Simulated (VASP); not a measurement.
# AlSi16C15 (a cell with a defect) in VASP: single point with PBE

Aim: the single point of AlSi16C15 (a cell with a defect) with PBE.

All numbers are computed with VASP 6.6.1; they aren't measurements. Logs are shortened: lines on timing, memory, paths and dates and some standing lists are left out, and cuts for length are marked.

### Step 1. The cell of the first run

The cell holds a defect, 32 atoms: a = 6.188 Å, b = 6.188 Å, c = 10.129 Å, α = 90.00°, β = 90.00°, γ = 120.00°.

### Step 2. Single point, PBE

Contents of INCAR:

```
SYSTEM = AlSi16C15
PREC = Accurate
ENCUT = 520
EDIFF = 1E-6
ISMEAR = -1
SIGMA = 0.01
LREAL = Auto
LASPH = .TRUE.
NELM = 120
ALGO = Normal
ISIF = 2
LWAVE = .FALSE.
LCHARG = .TRUE.
GGA = PE
LELF = .TRUE.
LVHAR = .TRUE.
NELECT = 126.0
NBANDS = 86
GGA_COMPAT = .FALSE.
```

Contents of KPOINTS:

```
Automatic mesh
0
Gamma
  2 2 2
  0.5 0.5 0.5
```

Contents of POSCAR:

```
AlSi16C15
1.0
    6.1879230256      0.0000000581      0.0000000000
   -3.0939615631      5.3588985078      0.0000000000
    0.0000000000      0.0000000000     10.1287833594
Si C Al
16 15 1
Direct
    0.3302115565      0.1692913669      0.9396386598
    0.1657918893      0.3344437316      0.4248378938
    0.0103199794      0.0207576222      0.6748631756
   -0.0029194335      0.0055315474      0.1912448022
    0.3301197637      0.6661327998      0.9446252307
    0.1654848290      0.8402017241      0.4358809340
    0.0590356488      0.4385134031      0.6604042223
   -0.0022968245      0.5007444185      0.1929300068
    0.8331142956      0.1683619043      0.9445083648
    0.6585549582      0.3328500260      0.4358180955
    0.4931079318      0.0054735033      0.6871526186
    0.4954284361      0.0033938207      0.1877349440
    0.8324455255      0.6674992602      0.9697391520
    0.6614130744      0.8379309344      0.4348884533
    0.4813936532      0.4903840077      0.6757682829
    0.4943083593      0.5028127858      0.1911198029
    0.3297921263      0.1707747031      0.7508797894
    0.1637784868      0.3375721097      0.2480830707
   -0.0006012825      0.0108105714      0.4915627930
    0.0025905837      0.0102174885      0.0079026324
    0.3300065599      0.6753643420      0.7552141796
    0.1624640764      0.8372924131      0.2511225975
   -0.0026887767      0.5010194337      0.4937539757
    0.0017672866      0.4960956294      0.0113010736
    0.8229467855      0.1675491768      0.7548954276
    0.6614221633      0.3364035266      0.2510374637
    0.4962076996      0.0021446705      0.5021434524
    0.4968059544      0.0028197095      0.0007280577
    0.6612240574      0.8386867714      0.2501774493
    0.4901601603      0.4999276784      0.4922054653
    0.4886697975      0.4974182478      0.0075894201
    0.8677374238      0.6361814149      0.7558462317
```

Potentials or basis: VASP PAW PBE potentials, release 64 (Si, C, Al).

The run is started by

```sh
> cat potpaw_PBE.64/Si/POTCAR potpaw_PBE.64/C/POTCAR potpaw_PBE.64/Al/POTCAR > POTCAR
> mpirun -np 1 vasp_std > vasp.out
```

OUTCAR:

```text
SYSTEM = AlSi16C15
   PREC = Accurate
   ENCUT = 520
   EDIFF = 1E-6
   ISMEAR = -1
   LREAL = Auto
   LASPH = .TRUE.
   NELM = 120
   ISIF = 2
   GGA = PE
   NELECT = 126.0

 ion  position               nearest neighbor table
   1  0.330  0.169  0.940-  20 1.89  31 1.89  28 1.89  17 1.91   9 3.07   5 3.08  12 3.08  11 3.10
                            13 3.11  13 3.11   4 3.11  16 3.11   5 3.11   9 3.12
   2  0.166  0.334  0.425-  18 1.79  19 1.86  30 1.87  23 1.93   7 2.64  16 2.95   4 2.95   8 2.95
                             3 3.04  15 3.05  10 3.06   6 3.06  14 3.09  14 3.10   6 3.13  10 3.14
   3  0.010  0.021  0.675-  19 1.86  17 1.88  25 1.97  32 2.24   7 2.45  15 2.91   6 3.02  11 3.04
                             2 3.04  14 3.07
   4  0.997  0.006  0.191-  20 1.86  18 1.87  22 1.89  29 1.90  13 2.88   2 2.95   9 3.05  14 3.05
                             6 3.06   8 3.06  16 3.08  12 3.09  12 3.10  16 3.11   1 3.11   8 3.13
   5  0.330  0.666  0.945-  31 1.87  24 1.89  28 1.89  21 1.92  16 3.05  12 3.05   1 3.08   9 3.08
                             8 3.08  13 3.09   9 3.11   1 3.11  13 3.11
   6  0.165  0.840  0.436-  22 1.87  19 1.89  27 1.90  23 1.91   3 3.02  10 3.05   4 3.06   2 3.06
                             8 3.06  12 3.07  14 3.08  11 3.09  14 3.11   2 3.13  10 3.14
   7  0.059  0.439  0.660-  23 1.81  25 1.85  21 1.85  32 2.30   3 2.45  15 2.47   2 2.64
   8  0.998  0.501  0.193-  24 1.84  18 1.85  26 1.90  22 1.90  13 2.88   2 2.95  10 3.06   6 3.06
                             4 3.06  16 3.07   5 3.08   9 3.08  12 3.09  12 3.10  16 3.12   4 3.13
   9  0.833  0.168  0.945-  20 1.87  24 1.88  28 1.89  25 1.92   4 3.05  12 3.06   1 3.07   5 3.08
                             8 3.08  13 3.10  13 3.11   5 3.11   1 3.12
  10  0.659  0.333  0.436-  26 1.87  30 1.89  27 1.90  23 1.91  15 3.02   6 3.05   2 3.06  16 3.06
                             8 3.06  12 3.07  14 3.07  11 3.09  14 3.12   2 3.14   6 3.14
  11  0.493  0.005  0.687-  27 1.87  17 1.88  25 1.90  21 1.90   3 3.04  15 3.04  10 3.09   6 3.09
                             1 3.10  14 3.13
  12  0.495  0.003  0.188-  29 1.88  28 1.89  26 1.90  22 1.90   5 3.05   9 3.06  14 3.07  10 3.07
                             6 3.07   1 3.08   4 3.09   8 3.09  16 3.09  16 3.09   8 3.10   4 3.10
  13  0.832  0.667  0.970-  24 1.87  20 1.88  31 1.88  32 2.20   8 2.88  16 2.88   4 2.88   5 3.09
                             9 3.10   1 3.11   9 3.11   1 3.11   5 3.11
  14  0.661  0.838  0.435-  29 1.87  27 1.89  19 1.90  30 1.90  16 3.05   4 3.05   3 3.07  12 3.07
                            15 3.07  10 3.07   6 3.08   2 3.09   2 3.10   6 3.11  10 3.12  11 3.13
  15  0.481  0.490  0.676-  30 1.86  17 1.87  21 1.98  32 2.24   7 2.47   3 2.91  10 3.02  11 3.04
                             2 3.05  14 3.07
  16  0.494  0.503  0.191-  31 1.86  18 1.86  26 1.89  29 1.90  13 2.88   2 2.95   5 3.05  14 3.05
                            10 3.06   8 3.07   4 3.08  12 3.09  12 3.09   4 3.11   1 3.11   8 3.12
  17  0.330  0.171  0.751-  15 1.87  11 1.88   3 1.88   1 1.91
  18  0.164  0.338  0.248-   2 1.79   8 1.85  16 1.86   4 1.87
  19  0.999  0.011  0.492-   3 1.86   2 1.86   6 1.89  14 1.90
  20  0.003  0.010  0.008-   4 1.86   9 1.87  13 1.88   1 1.89
  21  0.330  0.675  0.755-   7 1.85  11 1.90   5 1.92  15 1.98
  22  0.162  0.837  0.251-   6 1.87   4 1.89  12 1.90   8 1.90
[... 8 lines left out ...]
  31  0.489  0.497  0.008-  16 1.86   5 1.87  13 1.88   1 1.89
  32  0.868  0.636  0.756-  13 2.20   3 2.24  15 2.24   7 2.30

[... 205 lines left out ...]
  Fermi-wavevector in a.u.,A,eV,Ry     =   1.180699  2.231197 18.967196  1.394050
  Thomas-Fermi vector in A             =   2.316986
   LORBIT       =      0    0 simple, 1 ext, 2 COOP (PROOUT), +10 PAW based schemes
   GGA     = PE    functional components
   LHFCALC =     F    Hartree Fock is set to
   AEXX    =    0.0000 exact exchange contribution
   IVDW    =     0    specifies the selected vdW correction
   LEPSILON=     F    determine dielectric tensor
   LRPA    =     F    only Hartree local field effects (RPA)
 non-spin polarized calculation
  energy-cutoff  :      520.00
  volume of cell :      335.88
 maximum number of plane-waves:      9064
 NGX is ok and might be reduce to    48
   NGX = 23   NGY = 23   NGZ = 37

 number of electron     126.0000002 magnetization

 Free energy of the ion-electron system (eV)
  ---------------------------------------------------
  ext. energy  EPLUGINS =         0.00000000
  ---------------------------------------------------
  free energy    TOTEN  =      -237.59309529 eV

  energy without entropy =     -237.58932077  energy(sigma->0) =     -237.59120803

 E-fermi :   9.4169     XC(G=0): -11.3164

 val. band max:        9.4089590956   @ k =  -0.2500   0.5000   0.2500
 cond. band min:       9.4263393274   @ k =   0.5000  -0.2500   0.2500
 fundamental gap:      0.0173802318
 Fermi energy:         9.4169043490

 k-point     1 :       0.2500    0.2500    0.2500
  band No.  band energies     occupation
      1      -6.4717      2.00000
      2      -5.8351      2.00000
      3      -5.5016      2.00000
      4      -5.1770      2.00000
      5      -4.8848      2.00000
      6      -4.7521      2.00000
[... 925 lines left out ...]
     74      13.1058      0.00000
     75      13.2778      0.00000
 [bands above 75 left out]

------------------------ aborting loop because EDIFF is reached ----------------------------------------

  FORCE on cell =-STRESS in cart. coord.  units (eV):
  Direction    XX          YY          ZZ          XY          YZ          ZX
  --------------------------------------------------------------------------------------
  -------------------------------------------------------------------------------------
  Total        3.0299001      4.0882441     21.9793868      0.3426448     -0.9692769      1.5044727
  in kB       14.4531054     19.5015748    104.8451717      1.6344704     -4.6236052      7.1765741
  external PRESSURE =      46.2666173 kB  Pullay stress =       0.0000000 kB

 VOLUME and BASIS-vectors are now :
 -----------------------------------------------------------------------------
  energy-cutoff  :      520.00
  volume of cell :      335.88
      direct lattice vectors                 reciprocal lattice vectors
     6.187923026  0.000000058  0.000000000     0.161605112  0.093302757  0.000000000
    -3.093961563  5.358898508  0.000000000    -0.000000002  0.186605511  0.000000000
     0.000000000  0.000000000 10.128783359     0.000000000  0.000000000  0.098728541

 POSITION                                       TOTAL-FORCE (eV/Angst)
 -----------------------------------------------------------------------------------
      1.51954      0.90722      9.51740        -0.042378      0.050664      0.158466
     -0.00885      1.79225      4.30309        -0.172550      0.152067      0.333882
     -0.00036      0.11124      6.83554        -0.411542      0.584506      0.021542
      6.15274      0.02964      1.93708        -0.014625      0.081448      0.116827
     -0.01823      3.56974      9.56790        -0.099343      0.144925     -0.086749
     -1.57554      4.50256      4.41494         0.116834     -0.248072      0.141764
[... 24 lines left out ...]
      1.48486      2.66561      0.07687         0.317528      0.096137     -0.123120
      3.40117      3.40923      7.65580         0.528768     -0.301561     -0.201783
 -----------------------------------------------------------------------------------
    total drift:                                0.060320     -0.035680     -0.019120

  FREE ENERGIE OF THE ION-ELECTRON SYSTEM (eV)
  ---------------------------------------------------
  free  energy   TOTEN  =      -237.5930952869 eV

  energy  without entropy=     -237.5893207695  energy(sigma->0) =     -237.59120803
```

OSZICAR:

```text
N       E                     dE             d eps       ncg     rms          rms(c)
DAV:   1     0.365274087948E+03    0.36527E+03   -0.57255E+04  2064   0.132E+03
DAV:   2    -0.222901077235E+03   -0.58818E+03   -0.55558E+03  2544   0.227E+02
DAV:   3    -0.262896699141E+03   -0.39996E+02   -0.39551E+02  2544   0.566E+01
DAV:   4    -0.263777696896E+03   -0.88100E+00   -0.87771E+00  2560   0.926E+00
DAV:   5    -0.263797505951E+03   -0.19809E-01   -0.19785E-01  2544   0.137E+00    0.342E+01
DAV:   6    -0.238289585473E+03    0.25508E+02   -0.82496E+01  2312   0.224E+01    0.156E+01
DAV:   7    -0.237728550549E+03    0.56103E+00   -0.84608E+00  2584   0.764E+00    0.674E+00
DAV:   8    -0.237600487052E+03    0.12806E+00   -0.57819E-01  2418   0.225E+00    0.229E+00
DAV:   9    -0.237592017471E+03    0.84696E-02   -0.10313E-01  2480   0.105E+00    0.388E-01
DAV:  10    -0.237592115713E+03   -0.98242E-04   -0.10206E-02  2498   0.335E-01    0.244E-01
DAV:  11    -0.237592991450E+03   -0.87574E-03   -0.28118E-03  2320   0.172E-01    0.102E-01
DAV:  12    -0.237593075121E+03   -0.83672E-04   -0.32524E-04  2592   0.607E-02    0.461E-02
DAV:  13    -0.237593094706E+03   -0.19585E-04   -0.13277E-04  2328   0.359E-02    0.129E-02
DAV:  14    -0.237593095287E+03   -0.58041E-06   -0.86277E-06  2568   0.109E-02
   1 F= -.23759310E+03 E0= -.23759121E+03  d E =-.377452E-02
```

stdout:

```text
POSCAR found type information on POSCAR SiC Al
 POSCAR found :  3 types and      32 ions
 scaLAPACK will be used
 LDA part: xc-table for (Slater+PW92), standard interpolation
 POSCAR, INCAR and KPOINTS ok, starting setup
 FFT: planning ... GRIDC
 FFT: planning ... GRID_SOFT
 FFT: planning ... GRID
 WAVECAR not read
 entering main loop
 the old and the new charge density differ
 old charge density:   127.00000 new  126.00000
    0.342E+01
```

Run time: 17 min. Hardware: 1 thread of Oxide Virtual Turin-like, shared host; peak memory 0.52 GiB.

Results:

```yaml
Free_energy: -237.5931 eV
Largest_force: 0.815 eV/Å
```

Forces in eV/Å, atoms in the order of the input:
```
Si  -0.042  0.051  0.158
Si  -0.173  0.152  0.334
Si  -0.412  0.585  0.022
Si  -0.015  0.081  0.117
Si  -0.099  0.145 -0.087
Si   0.117 -0.248  0.142
Si  -0.620  0.423  0.247
Si  -0.149  0.122  0.225
Si  -0.168 -0.003 -0.100
Si   0.281  0.026  0.141
Si   0.323 -0.200  0.105
Si  -0.134  0.089  0.133
Si  -0.366  0.132  0.555
Si   0.088 -0.068  0.163
Si  -0.811  0.073 -0.033
Si  -0.037  0.013  0.067
C    0.165 -0.127  0.282
C    0.154 -0.209 -0.176
C   -0.115 -0.230 -0.037
C   -0.002 -0.227 -0.150
C    0.376 -0.065 -0.194
C    0.143 -0.081 -0.155
C    0.067  0.008 -0.567
C    0.045  0.033 -0.194
C    0.252 -0.290 -0.101
C    0.154 -0.091 -0.129
C   -0.109  0.066 -0.094
C    0.077 -0.085 -0.091
C    0.173 -0.105 -0.207
C   -0.009  0.236 -0.050
C    0.318  0.096 -0.123
Al   0.529 -0.302 -0.202
```

Levels at points of the mesh, in eV from the Fermi level:
```
           k point  band 60  band 61  band 62  band 63  band 64  band 65  band 66  band 67
(0.25, 0.25, 0.25)    -2.20    -2.09    -1.60    -0.53     0.22     1.33     2.44     2.62
```

Caveat: the k points lie up to 0.59 Å⁻¹ apart; the cell carries a net charge on a neutralising background, which shifts energy and pressure; the cell is charged against a uniform background, so pressure and absolute levels hang on convention.
